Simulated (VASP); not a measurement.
Wanted: the native input for a VASP 6.6.1 run.

```
Task                   : md scan
Functional             : PBEsol
Potentials or basis    : VASP PAW PBE potentials, release 64 (Ag, Cl)
Cutoff                 : 390 eV
k mesh                 : 7 × 7 × 7
Occupations            : gaussian, width 0.03 eV
Spin                   : no spin polarisation
Mode name              : optical mode at Gamma along [111]
Step ang               : 0.01
Start ang              : -0.04
Mode mass amu          : 26.6814
Ladder                 : scan
Ladder role            : point
Ladder axis            : step (A)
Ladder value           : 0.01
Further INCAR settings : ALGO = Normal; EDIFF = 1e-07; ISYM = 0; IBRION = 0; POTIM = 1; NSW = 9
```

The structure of AgCl lies in POSCAR:

```
AgCl
1.0
    3.4339730000      0.0000000000      0.0000000000
    0.0000000000      3.4339730000      0.0000000000
    0.0000000000      0.0000000000      3.4339730000
Ag Cl
1 1
Direct
   -0.0016634792     -0.0016634792     -0.0016634792
    0.5050616787      0.5050616787      0.5050616787

    0.0014280857   0.0014280857   0.0014280857
   -0.0043454170  -0.0043454170  -0.0043454170
```

Measurements of this composition are mostly on another form, of space group No. 225.

One way to write it, as run:

INCAR

```
GGA      = PS             # functional
PREC     = Accurate       # precision mode
ENCUT    = 390            # plane-wave cutoff, eV
EDIFF    = 1E-7           # SCF threshold, eV
ALGO     = Normal         # electronic algorithm
LREAL    = F              # projectors in reciprocal space
LASPH    = T              # aspherical terms in the spheres
ISMEAR   = 0              # smearing method
SIGMA    = 0.03           # smearing width, eV
ISYM     = 0            
LWAVE    = F              # write WAVECAR
LCHARG   = F              # write CHGCAR
IBRION   = 0              # ionic algorithm
SMASS    = -2           
POTIM    = 1              # step
NSW      = 9              # ionic steps
NELMIN   = 4            
KPAR     = 2
```

KPOINTS

```
Automatic mesh
0
Gamma
  7 7 7
  0 0 0
```

Potentials or basis: VASP PAW PBE potentials, release 64 (Ag, Cl).

Run with:

```console
$ cat potpaw_PBE.64/Ag/POTCAR potpaw_PBE.64/Cl/POTCAR > POTCAR
$ mpirun -np 2 vasp_std > vasp.out
```

Run time: 42 s on 2 MPI ranks on Intel(R) Xeon(R) Platinum 8488C (Sapphire Rapids), with other jobs on the host, peak memory 0.23 GiB a rank.
